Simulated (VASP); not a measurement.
# CaF2 (Fluorite): zone-centre modes, functional by functional, part 3 of 4

How much do the zone-centre frequencies of CaF2 (Fluorite) depend on the functional? The starting structure is a measured crystal structure from the Crystallography Open Database.

VASP 6.6.1.

Results so far: LDA T2g 339.8 cm⁻¹; LDA at the measured cell T2g 301.7 cm⁻¹; PBEsol T2g 319.3 cm⁻¹.

### 5. Modes with PBE

Level of this step: PBE; plane waves and PAW (Ca_sv, F) (VASP).

PBE, the usual starting point, adds the gradient of the density. The cell comes from a relaxation at this level, not shown (41.95 Å³).

File INCAR:

```
SYSTEM = CaF2
PREC = Accurate
ENCUT = 520
EDIFF = 1E-08
NELM = 100
ISMEAR = 0
SIGMA = 0.03
LREAL = .FALSE.
ALGO = Normal
GGA = PE
NBANDS = 18
LORBIT = 11
LWAVE = .FALSE.
LCHARG = .FALSE.
KPAR = 8
IBRION = 8
LEPSILON = .TRUE.
LPEAD = .TRUE.
ISIF = 2
```

File POSCAR:

```
CaF2
1.0
    0.0000000000      2.7579152152      2.7579152152
    2.7579152152      0.0000000000      2.7579152152
    2.7579152152      2.7579152152      0.0000000000
Ca F
1 2
Direct
    0.0000000000      0.0000000000      0.0000000000
    0.7500000000      0.7500000000      0.7500000000
    0.2500000000      0.2500000000      0.2500000000
```

File KPOINTS:

```
Automatic mesh
0
Gamma
10 10 10
0 0 0
```

Potentials, in the order of the species: Ca_sv and F (PBE family, release 64).

Run with:

```console
$ mpirun -np 8 vasp_std
```

What it wrote:

```text
[banner, memory and clock lines left out]
running    8 mpi-ranks, on    1 nodes
[...]
[... a notice as in an earlier step ...]

 LDA part: xc-table for (Slater+PW92), standard interpolation
 POSCAR, INCAR and KPOINTS ok, starting setup
[...]
entering main loop
       N       E                     dE             d eps       ncg     rms          rms(c)
DAV:   1     0.211346060165E+03    0.21135E+03   -0.13785E+04  1692   0.135E+03
DAV:   2    -0.823699087105E+01   -0.21958E+03   -0.21383E+03  2108   0.355E+02
DAV:   3    -0.183218576887E+02   -0.10085E+02   -0.10051E+02  1882   0.813E+01
DAV:   4    -0.186492317961E+02   -0.32737E+00   -0.32713E+00  2742   0.117E+01
[...]
DAV:  15    -0.173406535076E+02   -0.14276E-07   -0.34615E-08  2068   0.188E-03    0.257E-04
DAV:  16    -0.173406534917E+02    0.15914E-07   -0.22478E-09  1400   0.421E-04    0.289E-05
DAV:  17    -0.173406534923E+02   -0.61027E-09   -0.64108E-10   916   0.187E-04
   1 F= -.17340653E+02 E0= -.17340653E+02  d E =-.496349E-18
[...]
RMM:  24    -0.415535361290E+00   -0.22633E-08    0.16523E-08  7424   0.163E-04    0.960E-06
 first order change of Fermi-energy  -0.64542E-04
 force on displaced ion       1 direction 1 :  -3.922   0.000   0.000
 Born effective charge ion    1 direction 1 :   2.359   0.000   0.000
 Linear response progress:
  Degree of freedom:   2/  2
       N       E                     dE             d eps       ncg     rms          rms(c)
RMM:   1    -0.542742573783E+00   -0.54274E+00    0.56426E-01 11892   0.449E+00
RMM:   2    -0.533052253164E+00    0.96903E-02   -0.16622E-02 10216   0.953E-01    0.883E-02
RMM:   3    -0.534553018095E+00   -0.15008E-02   -0.13930E-03 12378   0.204E-01    0.468E-02
RMM:   4    -0.536488697865E+00   -0.19357E-02   -0.61294E-04 11940   0.135E-01    0.118E-02
[...]
RMM:  10    -0.536618658136E+00   -0.69012E-06   -0.59271E-07 15802   0.824E-04    0.739E-05
RMM:  11    -0.536618723080E+00   -0.64945E-07   -0.23931E-08 16179   0.395E-04    0.723E-05
RMM:  12    -0.536619217602E+00   -0.49452E-06   -0.33050E-07 14587   0.243E-04    0.818E-05
 first order change of Fermi-energy   0.23577E-03
 force on displaced ion       2 direction 1 :  -4.260   0.000   0.000
 Born effective charge ion    2 direction 1 :  -1.180   0.000   0.000
 Born effective charges drift removed
 Linear response finished
```

Run time: 2.9 min. Hardware: 8 MPI ranks of AMD EPYC 7R43, shared host; peak memory 4.9 GiB; 23 min of CPU time.

OUTCAR, selected parts (step 5):

```text
  Total        0.0001803      0.0001803      0.0001803      0.0000000      0.0000000     -0.0000000
  in kB        0.0068852      0.0068852      0.0068852      0.0000000      0.0000000     -0.0000000
  external PRESSURE =       0.0068852 kB  Pullay stress =       0.0000000 kB

 POSITION                                       TOTAL-FORCE (eV/Angst)
 -----------------------------------------------------------------------------------
      0.00000      0.00000      0.00000         0.000000     -0.000000      0.000000
      4.13687      4.13687      4.13687        -0.000000     -0.000000     -0.000000
      1.37896      1.37896      1.37896         0.000000      0.000000      0.000000
 -----------------------------------------------------------------------------------
    total drift:                                0.000000     -0.000000      0.000000

 MACROSCOPIC STATIC DIELECTRIC TENSOR (including local field effects in DFT)
 ------------------------------------------------------
           2.253036     0.000000     0.000000
           0.000000     2.253036     0.000000
          -0.000000     0.000000     2.253036
 ------------------------------------------------------

 MACROSCOPIC STATIC DIELECTRIC TENSOR IONIC CONTRIBUTION
 ------------------------------------------------------
           6.133659    -0.000000    -0.000000
          -0.000000     6.133659     0.000000
          -0.000000     0.000000     6.133659
 ------------------------------------------------------

[... 1 part as in an earlier step ...]

[... 1 further part left out ...]
```

With PBE the modes are T2g 306.7, T1u 233.5 cm⁻¹; the largest shift is -48.7 cm⁻¹, in T1u, from LDA.

### 6. Modes with PBEsol + D3(BJ)

D3 with Becke-Johnson damping keeps a finite attraction at short range. The cell comes from a relaxation at this level, not shown (39.14 Å³).

File INCAR:

```
SYSTEM = CaF2
PREC = Accurate
ENCUT = 520
EDIFF = 1E-08
NELM = 100
ISMEAR = 0
SIGMA = 0.03
LREAL = .FALSE.
ALGO = Normal
GGA = PS
IVDW = 12
NBANDS = 18
LORBIT = 11
LWAVE = .FALSE.
LCHARG = .FALSE.
KPAR = 8
IBRION = 6
NFREE = 2
POTIM = 0.015
NSW = 1
ISIF = 2
```

File POSCAR:

```
CaF2
1.0
    0.0000000000      2.6947195309      2.6947195309
    2.6947195309      0.0000000000      2.6947195309
    2.6947195309      2.6947195309      0.0000000000
Ca F
1 2
Direct
    0.0000000000      0.0000000000      0.0000000000
    0.7500000000      0.7500000000      0.7500000000
    0.2500000000      0.2500000000      0.2500000000
```

KPOINTS is that of step 5.

Run with:

```console
$ mpirun -np 8 vasp_std
```

What it wrote:

```text
[banner, memory and clock lines left out]
running    8 mpi-ranks, on    1 nodes
[...]
[... a notice as in an earlier step ...]

 [... a notice as in an earlier step ...]

 LDA part: xc-table for (Slater+PW92), standard interpolation
 POSCAR, INCAR and KPOINTS ok, starting setup
[...]
entering main loop
       N       E                     dE             d eps       ncg     rms          rms(c)
DAV:   1     0.214760297651E+03    0.21476E+03   -0.13639E+04  1692   0.136E+03
DAV:   2    -0.792619764604E+01   -0.22269E+03   -0.21571E+03  2046   0.363E+02
DAV:   3    -0.185844264234E+02   -0.10658E+02   -0.10622E+02  1836   0.849E+01
DAV:   4    -0.189734769653E+02   -0.38905E+00   -0.38869E+00  2806   0.125E+01
[...]
DAV:  13    -0.178935868950E+02    0.25476E-06   -0.31835E-06  2246   0.140E-02    0.318E-03
DAV:  14    -0.178935866109E+02    0.28406E-06   -0.75943E-07  1894   0.752E-03    0.359E-04
DAV:  15    -0.178935866141E+02   -0.31960E-08   -0.25313E-08  1996   0.155E-03
   1 F= -.18338519E+02 E0= -.18338519E+02  d E =-.202550E-32
[... from here on, the cycles between the ionic steps are left out ...]
   2 F= -.18337936E+02 E0= -.18337936E+02  d E =-.192561E-32
   3 F= -.18337936E+02 E0= -.18337936E+02  d E =-.192975E-32
   4 F= -.18337950E+02 E0= -.18337950E+02  d E =-.220766E-32
   5 F= -.18337951E+02 E0= -.18337951E+02  d E =-.216370E-32
 Finite differences progress:
  Degree of freedom:   2/  2
  Displacement:        2/  2
  Total:               4/  4
```

Run time: 41 s. Hardware: 8 MPI ranks; peak memory 2.4 GiB.

OUTCAR, selected parts (step 6):

```text
 Edisp (eV)   -0.44493

 Edisp (eV)   -0.44493

  Total       0.00492     0.00358     0.00358     0.00000    -0.04794     0.00000
  in kB       0.20127     0.14670     0.14670     0.00000    -1.96263     0.00000
  external pressure =        0.16 kB  Pullay stress =        0.00 kB

 POSITION                                       TOTAL-FORCE (eV/Angst)
 -----------------------------------------------------------------------------------
      0.00000      0.00000      0.00000        -0.038507      0.000000      0.000000
      4.02708      4.04208      4.04208         0.076295      0.000000      0.000000
      1.34736      1.34736      1.34736        -0.037788      0.000000      0.000000
 -----------------------------------------------------------------------------------
    total drift:                               -0.000880      0.000002      0.000002

  FREE ENERGIE OF THE ION-ELECTRON SYSTEM (eV)
  ---------------------------------------------------
  free  energy   TOTEN  =       -18.3379507296 eV

  energy  without entropy=      -18.3379507296  energy(sigma->0) =      -18.33795073

[... 1 part as in an earlier step ...]

[... 2 further parts left out ...]
[key lines of the parts left out:]
E-fermi :  -0.6215
```

The last energy, forces and stress in OUTCAR belong to the last displaced cell, not to that of POSCAR.

With PBEsol + D3(BJ) the modes are T2g 329.8, T1u 268.0 cm⁻¹; the largest shift is -14.2 cm⁻¹, in T1u, from LDA.

### 7. Modes with r2SCAN

r2SCAN adds the kinetic-energy density, costs more than a GGA and is run with LASPH. The cell comes from a relaxation at this level, not shown (40.50 Å³).

Edit INCAR of step 6 so:

```diff
@@ -9,4 +9,4 @@
 ALGO = Normal
-GGA = PS
-IVDW = 12
+METAGGA = R2SCAN
+LASPH = .TRUE.
 NBANDS = 18
```

File POSCAR:

```
CaF2
1.0
    0.0000000000      2.7256552286      2.7256552286
    2.7256552286      0.0000000000      2.7256552286
    2.7256552286      2.7256552286      0.0000000000
Ca F
1 2
Direct
    0.0000000000      0.0000000000      0.0000000000
    0.7500000000      0.7500000000      0.7500000000
    0.2500000000      0.2500000000      0.2500000000
```

KPOINTS is that of step 6.

Run with:

```console
$ mpirun -np 8 vasp_std
```

What it wrote:

```text
[banner, memory and clock lines left out]
running    8 mpi-ranks, on    1 nodes
[...]
[... a notice as in an earlier step ...]

 [... a notice as in an earlier step ...]

 LDA part: xc-table for (None), standard interpolation
 POSCAR, INCAR and KPOINTS ok, starting setup
[...]
entering main loop
       N       E                     dE             d eps       ncg     rms          rms(c)
DAV:   1     0.210850438003E+03    0.21085E+03   -0.13982E+04  1692   0.139E+03
DAV:   2    -0.228408453272E+02   -0.23369E+03   -0.22775E+03  2096   0.373E+02
DAV:   3    -0.333553997068E+02   -0.10515E+02   -0.10482E+02  1924   0.854E+01
DAV:   4    -0.337627496106E+02   -0.40735E+00   -0.40686E+00  2886   0.127E+01
[...]
DAV:  17    -0.259493975338E+02    0.34591E-07   -0.25924E-08  1636   0.113E-03    0.404E-05
DAV:  18    -0.259493975439E+02   -0.10153E-07   -0.35566E-10   870   0.182E-04    0.111E-05
DAV:  19    -0.259493975465E+02   -0.25525E-08   -0.80342E-11   870   0.651E-05
   1 F= -.25949398E+02 E0= -.25949398E+02  d E =-.245102E-13
[... from here on, the cycles between the ionic steps are left out ...]
   2 F= -.25948772E+02 E0= -.25948772E+02  d E =-.231885E-13
   3 F= -.25948772E+02 E0= -.25948772E+02  d E =-.231936E-13
   4 F= -.25948812E+02 E0= -.25948812E+02  d E =-.254102E-13
   5 F= -.25948810E+02 E0= -.25948810E+02  d E =-.254075E-13
 Finite differences progress:
  Degree of freedom:   2/  2
  Displacement:        2/  2
  Total:               4/  4
```

The job ended after 3.2 min (8 MPI ranks; peak memory 2.5 GiB; 26 min of CPU time).

OUTCAR, selected parts (step 7):

```text
  Total        0.0009745     -0.0002129     -0.0002129      0.0000000     -0.0462284      0.0000000
  in kB        0.0385532     -0.0084212     -0.0084212      0.0000000     -1.8288453      0.0000000
  external PRESSURE =       0.0072369 kB  Pullay stress =       0.0000000 kB

 POSITION                                       TOTAL-FORCE (eV/Angst)
 -----------------------------------------------------------------------------------
      0.00000      0.00000      0.00000        -0.039283     -0.000000     -0.000000
      4.07348      4.08848      4.08848         0.077449     -0.000000     -0.000000
      1.36283      1.36283      1.36283        -0.038166      0.000000      0.000000
 -----------------------------------------------------------------------------------
    total drift:                                0.003261      0.000000      0.000000

  FREE ENERGIE OF THE ION-ELECTRON SYSTEM (eV)
  ---------------------------------------------------
  free  energy   TOTEN  =       -25.9488103994 eV

  energy  without entropy=      -25.9488103994  energy(sigma->0) =      -25.94881040

[... 1 part as in an earlier step ...]

[... 2 further parts left out ...]
[key lines of the parts left out:]
E-fermi :  -1.3697
```

With r2SCAN the modes are T2g 331.8, T1u 272.2 cm⁻¹; the largest shift is -10.0 cm⁻¹, in T1u, from LDA.

### 8. Modes with r2SCAN + rVV10

rVV10 adds a nonlocal correlation energy for dispersion. The cell comes from a relaxation at this level, not shown (40.05 Å³).

Edit INCAR of step 7 so:

```diff
@@ -10,2 +10,6 @@
 METAGGA = R2SCAN
+LUSE_VDW = .TRUE.
+IVDW_NL = 2
+BPARAM = 11.95
+CPARAM = 0.0093
 LASPH = .TRUE.
```

File POSCAR:

```
CaF2
1.0
    0.0000000000      2.7154417251      2.7154417251
    2.7154417251      0.0000000000      2.7154417251
    2.7154417251      2.7154417251      0.0000000000
Ca F
1 2
Direct
    0.0000000000      0.0000000000      0.0000000000
    0.7500000000      0.7500000000      0.7500000000
    0.2500000000      0.2500000000      0.2500000000
```

KPOINTS is that of step 7.

Run with:

```console
$ mpirun -np 8 vasp_std
```

What it wrote:

```text
[banner, memory and clock lines left out]
running    8 mpi-ranks, on    1 nodes
[...]
[... a notice as in an earlier step ...]

|                                                                             |
|               ----> ADVICE to this user running VASP <----                  |
|                                                                             |
|     You have switched on vdW-DFT.                                           |
|     This routine was written and supplied by Jiri Klimes. We recommend      |
|     that you carefully read and cite the following publications:            |
|       J. Klimes, D.R. Bowler, A. Michelides                                 |
|          J. Phys.: Cond Matt. 22 022201 (2010)                              |
|       J. Klimes, D.R. Bowler, A. Michelides                                 |
|          Phys. Rev. B. 83, 195131 (2011)                                    |
|     and references therein.                                                 |
[...]
Total rVV10 correction in eV:      0.7536098    24.0018664
Total rVV10 correction in eV:      0.7536098    24.0018664
Total rVV10 correction in eV:      0.7536098    24.0018664
Total rVV10 correction in eV:      0.7536098    24.0018664
Total rVV10 correction in eV:      0.7536098    24.0018664
Total rVV10 correction in eV:      0.7536098    24.0018664
Total rVV10 correction in eV:      0.7536097    24.0018664
Total rVV10 correction in eV:      0.7536097    24.0018664
Total rVV10 correction in eV:      0.7536097    24.0018664
Total rVV10 correction in eV:      0.7536097    24.0018664
Total rVV10 correction in eV:      0.7536097    24.0018664
Total rVV10 correction in eV:      0.7536097    24.0018664
Total rVV10 correction in eV:      0.7536097    24.0018664
Total rVV10 correction in eV:      0.7536097    24.0018664
   1 F= -.25192498E+02 E0= -.25192498E+02  d E =-.126157E-14
[... from here on, the cycles between the ionic steps are left out ...]
   2 F= -.25191834E+02 E0= -.25191834E+02  d E =-.118892E-14
   3 F= -.25191834E+02 E0= -.25191834E+02  d E =-.118921E-14
   4 F= -.25191888E+02 E0= -.25191888E+02  d E =-.131030E-14
   5 F= -.25191887E+02 E0= -.25191887E+02  d E =-.131012E-14
 Finite differences progress:
  Degree of freedom:   2/  2
  Displacement:        2/  2
  Total:               4/  4
```

Elapsed: 4.8 min, on 8 MPI ranks; peak memory 2.9 GiB.

OUTCAR, selected parts (step 8):

```text
  Total       -0.0064840     -0.0076268     -0.0076268      0.0000000     -0.0512013      0.0000000
  in kB       -0.2594187     -0.3051399     -0.3051399      0.0000000     -2.0485212      0.0000000
  external PRESSURE =      -0.2898995 kB  Pullay stress =       0.0000000 kB

 POSITION                                       TOTAL-FORCE (eV/Angst)
 -----------------------------------------------------------------------------------
      0.00000      0.00000      0.00000        -0.041740      0.000000      0.000000
      4.05816      4.07316      4.07316         0.080812      0.000000      0.000000
      1.35772      1.35772      1.35772        -0.039072      0.000000      0.000000
 -----------------------------------------------------------------------------------
    total drift:                                0.003005      0.000000      0.000000

  FREE ENERGIE OF THE ION-ELECTRON SYSTEM (eV)
  ---------------------------------------------------
  free  energy   TOTEN  =       -25.1918870538 eV

  energy  without entropy=      -25.1918870538  energy(sigma->0) =      -25.19188705

[... 1 part as in an earlier step ...]

[... 2 further parts left out ...]
[key lines of the parts left out:]
E-fermi :  -1.3101
```

With r2SCAN + rVV10 the modes are T2g 337.9, T1u 280.7 cm⁻¹; the largest shift is -1.9 cm⁻¹, in T2g, from LDA.

(Part 3 of 4 ends here.)

[Lines on the potential files, build, host, timing and source positions are cut from VASP's logs without a mark.]

[Logs are printed without paths, hosts, clocks, repeated set-up lines and the standing remarks that a program may print on its own settings, such as how far it seeks lower states.]

[Hosts, paths, dates, database ids (printed as entryN), source tags and the programs' standing remarks are cut or masked in the printed files.]
